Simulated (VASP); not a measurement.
# SiNi: structure and properties in VASP, part 7 of 8

How well does PBE + U reproduce what experiment finds for SiNi? The cell is relaxed first, and properties follow on it. The start is a cell from a database of measured crystal structures.

VASP 6.6.1; PBE, DFT+U (Ni d 4 eV), spin-polarised from a ferromagnetic start; plane waves and PAW (Si, Ni).

Still holding for the runs below: A U on the itinerant d states of such a compound is hard to justify; it moves the bands at the Fermi level.

So far. Step 5 (Bands along the symmetry lines (PBE + U)): Of the bands kept, 4 cross the Fermi level on this path. Step 6 (Density of states (PBE + U)): The finer mesh and the other smearing move the Fermi level by +0.04 eV from the 5×7×4 run, a small shift, which tests the Fermi level alone. Of the states within 0.3 eV of the Fermi level, the largest shares in the PAW spheres are Ni d 47 %, Si p 13 % and Ni p 10 %. The relaxed cell has a, b, c = 5.096, 3.329, 5.552 Å (conventional setting).

## (7) Zone-centre phonons (PBE + U)

Zone-centre modes test whether the atoms sit at a minimum within this cell. IBRION = 6 takes the force constants from differences of forces between displaced cells, so the forces must be tight.

INCAR

```
SYSTEM = SiNi
PREC = Accurate
ENCUT = 400
EDIFF = 1E-08
NELM = 100
ISMEAR = 1
SIGMA = 0.2
LREAL = .FALSE.
ALGO = Normal
GGA = PE
NBANDS = 43
ISPIN = 2
MAGMOM = 0 0 0 0 1 1 1 1
LDAU = .TRUE.
LDAUTYPE = 2
LDAUL = -1 2
LDAUU = 0 4
LDAUJ = 0 0
LDAUPRINT = 1
LASPH = .TRUE.
LMAXMIX = 4
LORBIT = 11
LWAVE = .FALSE.
LCHARG = .FALSE.
KPAR = 4
IBRION = 6
NFREE = 2
POTIM = 0.015
ISIF = 2
NSW = 1
```

POSCAR

```
SiNi
1.0
    5.0957306510      0.0000000000      0.0000000000
    0.0000000000      3.3289699023      0.0000000000
    0.0000000000      0.0000000000      5.5518932341
Si Ni
4 4
Direct
    0.3196846289      0.7500000000      0.0846332102
    0.1803153711      0.2500000000      0.5846332102
    0.8196846289      0.7500000000      0.4153667898
    0.6803153711      0.2500000000      0.9153667898
    0.0089896361      0.2500000000      0.1884741012
    0.4910103639      0.7500000000      0.6884741012
    0.5089896361      0.2500000000      0.3115258988
    0.9910103639      0.7500000000      0.8115258988
```

KPOINTS

```
Automatic mesh
0
Gamma
6 9 6
0 0 0
```

The projector-augmented-wave data sets are Si and Ni (PBE family, release 64).

Launch:

```sh
> mpirun -np 4 vasp_std
```

Output:

```text
[... set-up lines as in an earlier step ...]
 entering main loop
       N       E                     dE             d eps       ncg     rms          rms(c)
DAV:   1     0.343550080664E+03    0.34355E+03   -0.20073E+04 13760   0.128E+03
DAV:   2    -0.937804462698E+01   -0.35293E+03   -0.33220E+03 13808   0.299E+02
DAV:   3    -0.401297200500E+02   -0.30752E+02   -0.29688E+02 15262   0.106E+02
DAV:   4    -0.409183946199E+02   -0.78867E+00   -0.78524E+00 16459   0.164E+01
DAV:   5    -0.409384632918E+02   -0.20069E-01   -0.20062E-01 16444   0.242E+00    0.248E+01
DAV:   6    -0.452470571835E+02   -0.43086E+01   -0.49876E+01 15871   0.110E+02    0.240E+01
DAV:   7    -0.378762451721E+02    0.73708E+01   -0.21410E+01 16050   0.732E+01    0.522E+00
DAV:   8    -0.379779660999E+02   -0.10172E+00   -0.15721E+00 17682   0.803E+00    0.334E+00
DAV:   9    -0.379187955678E+02    0.59171E-01   -0.21436E-01 16421   0.580E+00    0.978E-01
DAV:  10    -0.379227935525E+02   -0.39980E-02   -0.22892E-02 17183   0.145E+00    0.506E-01
DAV:  11    -0.379239222095E+02   -0.11287E-02   -0.43849E-03 20687   0.811E-01    0.220E-01
DAV:  12    -0.379243456295E+02   -0.42342E-03   -0.17067E-03 16488   0.486E-01    0.764E-02
DAV:  13    -0.379244228003E+02   -0.77171E-04   -0.24311E-04 16740   0.118E-01    0.399E-02
DAV:  14    -0.379244229562E+02   -0.15587E-06   -0.50114E-05 15915   0.635E-02    0.135E-02
DAV:  15    -0.379244218149E+02    0.11413E-05   -0.41267E-06 17852   0.203E-02    0.596E-03
DAV:  16    -0.379244209079E+02    0.90703E-06   -0.13171E-06 15956   0.940E-03    0.305E-03
DAV:  17    -0.379244209712E+02   -0.63253E-07   -0.25234E-07 15245   0.393E-03    0.109E-03
DAV:  18    -0.379244210198E+02   -0.48580E-07   -0.27628E-08 11655   0.128E-03    0.642E-04
DAV:  19    -0.379244211320E+02   -0.11229E-06   -0.92619E-09  7833   0.113E-03    0.232E-04
DAV:  20    -0.379244211806E+02   -0.48600E-07   -0.79257E-09  7798   0.666E-04    0.128E-04
DAV:  21    -0.379244211851E+02   -0.44201E-08   -0.99562E-10  7708   0.234E-04
   1 F= -.37924421E+02 E0= -.37924913E+02  d E =0.147679E-02  mag=    -0.0000
 Found     6 degrees of freedom:
 Finite differences POTIM= 0.01500 DOF=   6
 bond charge predicted
       N       E                     dE             d eps       ncg     rms          rms(c)
DAV:   1    -0.379226629280E+02    0.17583E-02   -0.42035E-02 17200   0.100E+00    0.922E-02
DAV:   2    -0.379230504429E+02   -0.38751E-03   -0.43301E-03 20648   0.494E-01    0.724E-02
DAV:   3    -0.379230464976E+02    0.39453E-05   -0.26468E-04 22708   0.360E-01    0.593E-02
DAV:   4    -0.379230253604E+02    0.21137E-04   -0.10564E-04 22398   0.278E-01    0.308E-02
DAV:   5    -0.379230257207E+02   -0.36028E-06   -0.45577E-05 22600   0.142E-01    0.200E-02
DAV:   6    -0.379230222889E+02    0.34318E-05   -0.15874E-05 21559   0.808E-02    0.582E-03
DAV:   7    -0.379230225080E+02   -0.21905E-06   -0.31822E-06 22279   0.437E-02    0.657E-03
DAV:   8    -0.379230220416E+02    0.46639E-06   -0.14355E-06 22665   0.328E-02    0.180E-03
DAV:   9    -0.379230220213E+02    0.20251E-07   -0.29382E-07 22619   0.809E-03    0.675E-04
DAV:  10    -0.379230220204E+02    0.91495E-09   -0.50804E-08 15981   0.464E-03
   2 F= -.37923022E+02 E0= -.37923452E+02  d E =0.129135E-02  mag=    -0.0000
[... from here on, the cycles between the ionic steps are left out ...]
   3 F= -.37923376E+02 E0= -.37923928E+02  d E =0.165566E-02  mag=     0.0000
   4 F= -.37923444E+02 E0= -.37923937E+02  d E =0.147935E-02  mag=    -0.0000
   5 F= -.37923444E+02 E0= -.37923937E+02  d E =0.147927E-02  mag=    -0.0000
   6 F= -.37923482E+02 E0= -.37924018E+02  d E =0.160946E-02  mag=    -0.0000
   7 F= -.37923203E+02 E0= -.37923652E+02  d E =0.134782E-02  mag=    -0.0000
   8 F= -.37923359E+02 E0= -.37923880E+02  d E =0.156279E-02  mag=    -0.0000
   9 F= -.37922936E+02 E0= -.37923397E+02  d E =0.138239E-02  mag=     0.0000
  10 F= -.37923500E+02 E0= -.37923993E+02  d E =0.147783E-02  mag=     0.0000
  11 F= -.37923500E+02 E0= -.37923993E+02  d E =0.147781E-02  mag=    -0.0000
  12 F= -.37922764E+02 E0= -.37923188E+02  d E =0.127399E-02  mag=     0.0000
 Finite differences progress:
  Degree of freedom:   6/  6
  Displacement:        1/  2
  Total:              11/ 12
 bond charge predicted
       N       E                     dE             d eps       ncg     rms          rms(c)
DAV:   1    -0.379224900494E+02    0.27365E-03   -0.37137E+00 17602   0.817E+00    0.263E-01
DAV:   2    -0.379240929165E+02   -0.16029E-02   -0.26796E-02 20362   0.140E+00    0.200E-01
DAV:   3    -0.379242806312E+02   -0.18771E-03   -0.48651E-03 20398   0.167E+00    0.228E-01
DAV:   4    -0.379237361157E+02    0.54452E-03   -0.14090E-03 22156   0.104E+00    0.665E-02
DAV:   5    -0.379237219511E+02    0.14165E-04   -0.33474E-04 23286   0.211E-01    0.468E-02
DAV:   6    -0.379236992284E+02    0.22723E-04   -0.11770E-04 20169   0.170E-01    0.155E-02
DAV:   7    -0.379237011492E+02   -0.19208E-05   -0.27535E-05 21054   0.129E-01    0.177E-02
DAV:   8    -0.379236983425E+02    0.28067E-05   -0.90709E-06 21631   0.863E-02    0.471E-03
DAV:   9    -0.379236985034E+02   -0.16088E-06   -0.20722E-06 24619   0.192E-02    0.165E-03
DAV:  10    -0.379236985548E+02   -0.51410E-07   -0.29191E-07 21854   0.105E-02    0.161E-03
DAV:  11    -0.379236985522E+02    0.26157E-08   -0.12930E-07 21112   0.900E-03    0.624E-04
DAV:  12    -0.379236985664E+02   -0.14288E-07   -0.24877E-08 12767   0.262E-03    0.250E-04
DAV:  13    -0.379236985732E+02   -0.67939E-08   -0.52360E-09  9962   0.766E-04
  13 F= -.37923699E+02 E0= -.37924253E+02  d E =0.166406E-02  mag=     0.0000
 Finite differences progress:
  Degree of freedom:   6/  6
  Displacement:        2/  2
  Total:              12/ 12
```

The job ended after 18 min (4 MPI ranks of AMD EPYC 9R45, shared host; peak memory 4.1 GiB).

OUTCAR, selected parts (step 7):

```text
   k-points           NKPTS =     80   k-points in BZ     NKDIM =     80   number of bands    NBANDS=     43

   NELECT =      56.0000    total number of electrons

atom =   5  type =  2  l = 2

 onsite density matrix

spin component  1

  0.8645  0.0312  0.0000  0.0000 -0.0000
  0.0312  0.8341 -0.0000  0.0000 -0.0000
  0.0000 -0.0000  0.8823 -0.0196  0.0176
  0.0000  0.0000 -0.0196  0.8763 -0.0181
 -0.0000 -0.0000  0.0176 -0.0181  0.8914

spin component  2

  0.8645  0.0312 -0.0000 -0.0000  0.0000
  0.0312  0.8341  0.0000 -0.0000  0.0000
 -0.0000  0.0000  0.8823 -0.0196  0.0176
 -0.0000 -0.0000 -0.0196  0.8763 -0.0181
  0.0000  0.0000  0.0176 -0.0181  0.8914

 occupancies and eigenvectors

  o =  0.8146  v =  0.5299 -0.8480 -0.0000  0.0000  0.0000  0.0000  0.0000  0.0000  0.0000  0.0000      0.0000  0.0000  0.0000  0.0000  0.0000  0.0000  0.0000  0.0000  0.0000  0.0000
  o =  0.8146  v =  0.0000  0.0000  0.0000  0.0000  0.0000  0.5299 -0.8480  0.0000 -0.0000 -0.0000      0.0000  0.0000  0.0000  0.0000  0.0000  0.0000  0.0000  0.0000  0.0000  0.0000
  o =  0.8592  v = -0.0000 -0.0000  0.5776  0.8049  0.1359  0.0000  0.0000  0.0000  0.0000  0.0000      0.0000  0.0000  0.0000  0.0000  0.0000  0.0000  0.0000  0.0000  0.0000  0.0000
  o =  0.8592  v =  0.0000  0.0000  0.0000  0.0000  0.0000  0.0000  0.0000  0.5776  0.8049  0.1360      0.0000  0.0000  0.0000  0.0000  0.0000  0.0000  0.0000  0.0000  0.0000  0.0000
  o =  0.8701  v =  0.0000  0.0000  0.0000  0.0000  0.0000  0.0000 -0.0000 -0.5944  0.3006  0.7459      0.0000  0.0000  0.0000  0.0000  0.0000  0.0000  0.0000  0.0000  0.0000  0.0000
  o =  0.8701  v = -0.0000  0.0000 -0.5944  0.3006  0.7459  0.0000  0.0000  0.0000  0.0000  0.0000      0.0000  0.0000  0.0000  0.0000  0.0000  0.0000  0.0000  0.0000  0.0000  0.0000
  o =  0.8840  v =  0.8480  0.5299  0.0000  0.0000  0.0000  0.0000  0.0000  0.0000  0.0000  0.0000      0.0000  0.0000  0.0000  0.0000  0.0000  0.0000  0.0000  0.0000  0.0000  0.0000
  o =  0.8840  v =  0.0000  0.0000  0.0000  0.0000  0.0000  0.8480  0.5299 -0.0000 -0.0000 -0.0000      0.0000  0.0000  0.0000  0.0000  0.0000  0.0000  0.0000  0.0000  0.0000  0.0000
  o =  0.9207  v =  0.0000  0.0000  0.0000  0.0000  0.0000 -0.0000 -0.0000 -0.5595  0.5117 -0.6520      0.0000  0.0000  0.0000  0.0000  0.0000  0.0000  0.0000  0.0000  0.0000  0.0000
  o =  0.9207  v =  0.0000  0.0000 -0.5595  0.5117 -0.6520  0.0000  0.0000  0.0000  0.0000  0.0000      0.0000  0.0000  0.0000  0.0000  0.0000  0.0000  0.0000  0.0000  0.0000  0.0000

atom =   6  type =  2  l = 2

 onsite density matrix

spin component  1

  0.8648 -0.0315  0.0000  0.0000  0.0000
 -0.0315  0.8349 -0.0000  0.0000 -0.0000
  0.0000 -0.0000  0.8819  0.0199  0.0171
  0.0000  0.0000  0.0199  0.8763  0.0177
  0.0000 -0.0000  0.0171  0.0177  0.8914

spin component  2

  0.8648 -0.0315 -0.0000 -0.0000 -0.0000
 -0.0315  0.8349  0.0000 -0.0000  0.0000
 -0.0000  0.0000  0.8819  0.0199  0.0171
 -0.0000 -0.0000  0.0199  0.8763  0.0177
 -0.0000  0.0000  0.0171  0.0177  0.8914

 occupancies and eigenvectors

  o =  0.8149  v = -0.5344 -0.8452 -0.0000  0.0000 -0.0000  0.0000  0.0000  0.0000  0.0000  0.0000      0.0000  0.0000  0.0000  0.0000  0.0000  0.0000  0.0000  0.0000  0.0000  0.0000
  o =  0.8149  v =  0.0000  0.0000  0.0000  0.0000  0.0000 -0.5344 -0.8452  0.0000 -0.0000  0.0000      0.0000  0.0000  0.0000  0.0000  0.0000  0.0000  0.0000  0.0000  0.0000  0.0000
  o =  0.8588  v =  0.0000  0.0000  0.0000  0.0000  0.0000  0.0000  0.0000  0.5930 -0.7958  0.1222      0.0000  0.0000  0.0000  0.0000  0.0000  0.0000  0.0000  0.0000  0.0000  0.0000
  o =  0.8588  v = -0.0000 -0.0000  0.5930 -0.7958  0.1222  0.0000  0.0000  0.0000  0.0000  0.0000      0.0000  0.0000  0.0000  0.0000  0.0000  0.0000  0.0000  0.0000  0.0000  0.0000
  o =  0.8707  v = -0.0000  0.0000  0.5800  0.3169 -0.7505  0.0000  0.0000  0.0000  0.0000  0.0000      0.0000  0.0000  0.0000  0.0000  0.0000  0.0000  0.0000  0.0000  0.0000  0.0000
[...]
1.629027  2.496727  0.469875     0.000000    0.411079   -0.000000
      0.918839  0.832242  3.245821    -0.000000    0.411079   -0.000000
      4.176892  2.496727  2.306072     0.000000    0.411079    0.000000
      3.466704  0.832242  5.082019    -0.000000    0.411079    0.000000
      0.045809  0.832242  1.046388     0.000000   -0.284630    0.000000
      2.502057  2.496727  3.822335     0.000000   -0.284630   -0.000000
      2.593674  0.832242  1.729559    -0.000000   -0.284630   -0.000000
      5.049922  2.496727  4.505505     0.000000   -0.284630   -0.000000

   8 f  =    9.539152 THz    59.936259 2PiTHz  318.191857 cm-1    39.450745 meV
             X         Y         Z           dx          dy          dz
      1.629027  2.496727  0.469875     0.000000   -0.484483   -0.000000
      0.918839  0.832242  3.245821    -0.000000   -0.484483   -0.000000
      4.176892  2.496727  2.306072     0.000000    0.484483    0.000000
      3.466704  0.832242  5.082019    -0.000000    0.484483    0.000000
      0.045809  0.832242  1.046388    -0.000000   -0.123597   -0.000000
      2.502057  2.496727  3.822335     0.000000   -0.123597    0.000000
      2.593674  0.832242  1.729559    -0.000000    0.123597   -0.000000
      5.049922  2.496727  4.505505    -0.000000    0.123597    0.000000

   9 f  =    8.722039 THz    54.802188 2PiTHz  290.935907 cm-1    36.071439 meV
             X         Y         Z           dx          dy          dz
      1.629027  2.496727  0.469875    -0.306950   -0.000000    0.296697
      0.918839  0.832242  3.245821    -0.306950   -0.000000   -0.296697
      4.176892  2.496727  2.306072    -0.306950    0.000000   -0.296697
      3.466704  0.832242  5.082019    -0.306950   -0.000000    0.296697
      0.045809  0.832242  1.046388     0.212470    0.000000    0.150364
      2.502057  2.496727  3.822335     0.212470    0.000000   -0.150364
      2.593674  0.832242  1.729559     0.212470    0.000000   -0.150364
      5.049922  2.496727  4.505505     0.212470   -0.000000    0.150364

  10 f  =    8.705727 THz    54.699696 2PiTHz  290.391795 cm-1    36.003978 meV
             X         Y         Z           dx          dy          dz
      1.629027  2.496727  0.469875    -0.000000   -0.488778    0.000000
      0.918839  0.832242  3.245821     0.000000    0.488778    0.000000
      4.176892  2.496727  2.306072    -0.000000    0.488778   -0.000000
      3.466704  0.832242  5.082019     0.000000   -0.488778   -0.000000
      0.045809  0.832242  1.046388     0.000000   -0.105336   -0.000000
      2.502057  2.496727  3.822335    -0.000000    0.105336   -0.000000
      2.593674  0.832242  1.729559     0.000000    0.105336    0.000000
      5.049922  2.496727  4.505505    -0.000000   -0.105336    0.000000

  11 f  =    8.685442 THz    54.572242 2PiTHz  289.715165 cm-1    35.920086 meV
             X         Y         Z           dx          dy          dz
      1.629027  2.496727  0.469875    -0.172786    0.000000    0.462658
      0.918839  0.832242  3.245821     0.172786   -0.000000    0.462658
      4.176892  2.496727  2.306072    -0.172786   -0.000000   -0.462658
      3.466704  0.832242  5.082019     0.172786    0.000000   -0.462658
    [... 144 further lines ...]
      2.502057  2.496727  3.822335    -0.000059    0.000000   -0.411063
      2.593674  0.832242  1.729559    -0.000059    0.000000   -0.411063
      5.049922  2.496727  4.505505     0.000059    0.000000   -0.411063

 ELASTIC MODULI CONTR FROM IONIC RELAXATION (kBar)
 Direction    XX          YY          ZZ          XY          YZ          ZX
 --------------------------------------------------------------------------------
 XX        -167.5446    165.1595   -207.8785      0.0000     -0.0000     -0.0000
 YY         165.1595   -377.6125    195.3362     -0.0000      0.0000     -0.0000
 ZZ        -207.8785    195.3362   -539.2760      0.0000     -0.0000     -0.0000
 XY           0.0000     -0.0000      0.0000    -11.9779      0.0000     -0.0000
 YZ          -0.0000      0.0000     -0.0000      0.0000   -193.3277     -0.0000
 ZX          -0.0000     -0.0000     -0.0000     -0.0000     -0.0000   -103.1423
 --------------------------------------------------------------------------------

 magnetization (x)
# of ion       s       p       d       tot
------------------------------------------
    1        0.000   0.000   0.000   0.000
    2        0.000   0.000   0.000   0.000
    3        0.000   0.000   0.000   0.000
    4        0.000   0.000   0.000   0.000
    5        0.000  -0.000   0.000   0.000
    6        0.000  -0.000   0.000   0.000
    7        0.000  -0.000   0.000   0.000
    8        0.000  -0.000   0.000   0.000
--------------------------------------------------
tot          0.000   0.000   0.000   0.000

[... 7 parts as in an earlier step ...]

[... 9 further parts left out ...]
[key lines of the parts left out:]
E-fermi :  10.5078
```

The magnetic state follows from one typed start and may not be the lowest. The last energy, forces, stress and levels in OUTCAR belong to the last displaced cell, not to the cell of POSCAR.

Numbers from this step:

```yaml
bands: 43
irreducible_k_points: 80
pressure_of_the_cell: 0.1109 GPa
largest_force_of_the_cell: 0.03411 eV/Å
```

The modes at Γ (shares of kinetic energy by element, %):

| mode | frequency (cm⁻¹) | symmetry | Si % | Ni % |
| --- | --- | --- | --- | --- |
| 1 | -0.1 | acoustic | 32 | 68 |
| 2 | -0.1 | acoustic | 32 | 68 |
| 3 | -0.1 | acoustic | 32 | 68 |
| 4 | 145.8 | Bg | 27 | 73 |
| 5 | 170.5 | Au | 4 | 96 |
| 6 | 183.5 | Bu | 8 | 92 |
| 7 | 193.3 | Bg | 6 | 94 |
| 8 | 198.5 | Ag | 7 | 93 |
| 9 | 209.5 | Ag | 16 | 84 |
| 10 | 214.2 | Bu | 49 | 51 |
| 11 | 214.5 | Bg | 29 | 71 |
| 12 | 248.1 | Bg | 1 | 99 |
| 13 | 276.2 | Bu | 43 | 57 |
| 14 | 289.7 | Ag | 98 | 2 |
| 15 | 290.4 | Au | 96 | 4 |
| 16 | 290.9 | Bu | 73 | 27 |
| 17 | 318.2 | Bg | 94 | 6 |
| 18 | 322.4 | Bu | 68 | 32 |
| 19 | 333.5 | Bg | 74 | 26 |
| 20 | 334.1 | Bg | 73 | 27 |
| 21 | 354.4 | Ag | 80 | 20 |
| 22 | 377.3 | Bu | 75 | 25 |
| 23 | 378.6 | Bu | 86 | 14 |
| 24 | 401.1 | Bg | 96 | 4 |

Displacements in mode 4 (145.8 cm⁻¹), the largest set to 1:
```
Si1  0.00 -0.87  0.00
Si2  0.00  0.87  0.00
Si3  0.00 -0.87  0.00
Si4  0.00  0.87  0.00
Ni5  0.00 -1.00  0.00
Ni6  0.00  1.00  0.00
Ni7  0.00 -1.00  0.00
Ni8  0.00  1.00  0.00
```

Displacements in mode 10 (214.2 cm⁻¹), the largest set to 1:
```
Si1  1.00  0.00 -0.39
Si2 -1.00  0.00 -0.39
Si3 -1.00  0.00 -0.39
Si4  1.00  0.00 -0.39
Ni5  0.73  0.00  0.19
Ni6 -0.73  0.00  0.19
Ni7 -0.73  0.00  0.19
Ni8  0.73  0.00  0.19
```

The three acoustic modes lie within 0.1 cm⁻¹ of zero, and all others are real. By the characters of their eigenvectors the optical modes sort into (cm⁻¹) Raman active: Bg 146, Bg 193, Ag 198, Ag 209, Bg 214, Bg 248, Ag 290, Bg 318, Bg 333, Bg 334 and more; infrared active: Bu 184, Bu 214, Bu 276, Bu 291, Bu 322, Bu 377, Bu 379; silent: Au 171, Au 290. B labels carry no number here, since it depends on the setting of the axes. With a centre of inversion no mode is active in both.

(Continued in part 8 of 8.)

[Lines on the potential files, build, host, timing and source positions are cut from VASP's logs without a mark.]

[Logs are printed without paths, hosts, clocks, repeated set-up lines and the standing remarks that a program may print on its own settings, such as how far it seeks lower states.]

[Hosts, paths, dates, database ids (printed as entryN), source tags and the programs' standing remarks are cut or masked in the printed files.]

[A measured line is paired with the nearest computed mode of its activity, which favours agreement.]

[In band tables of VASP the shares of atoms and orbitals are scaled to a sum of 1 inside the atoms' spheres.]
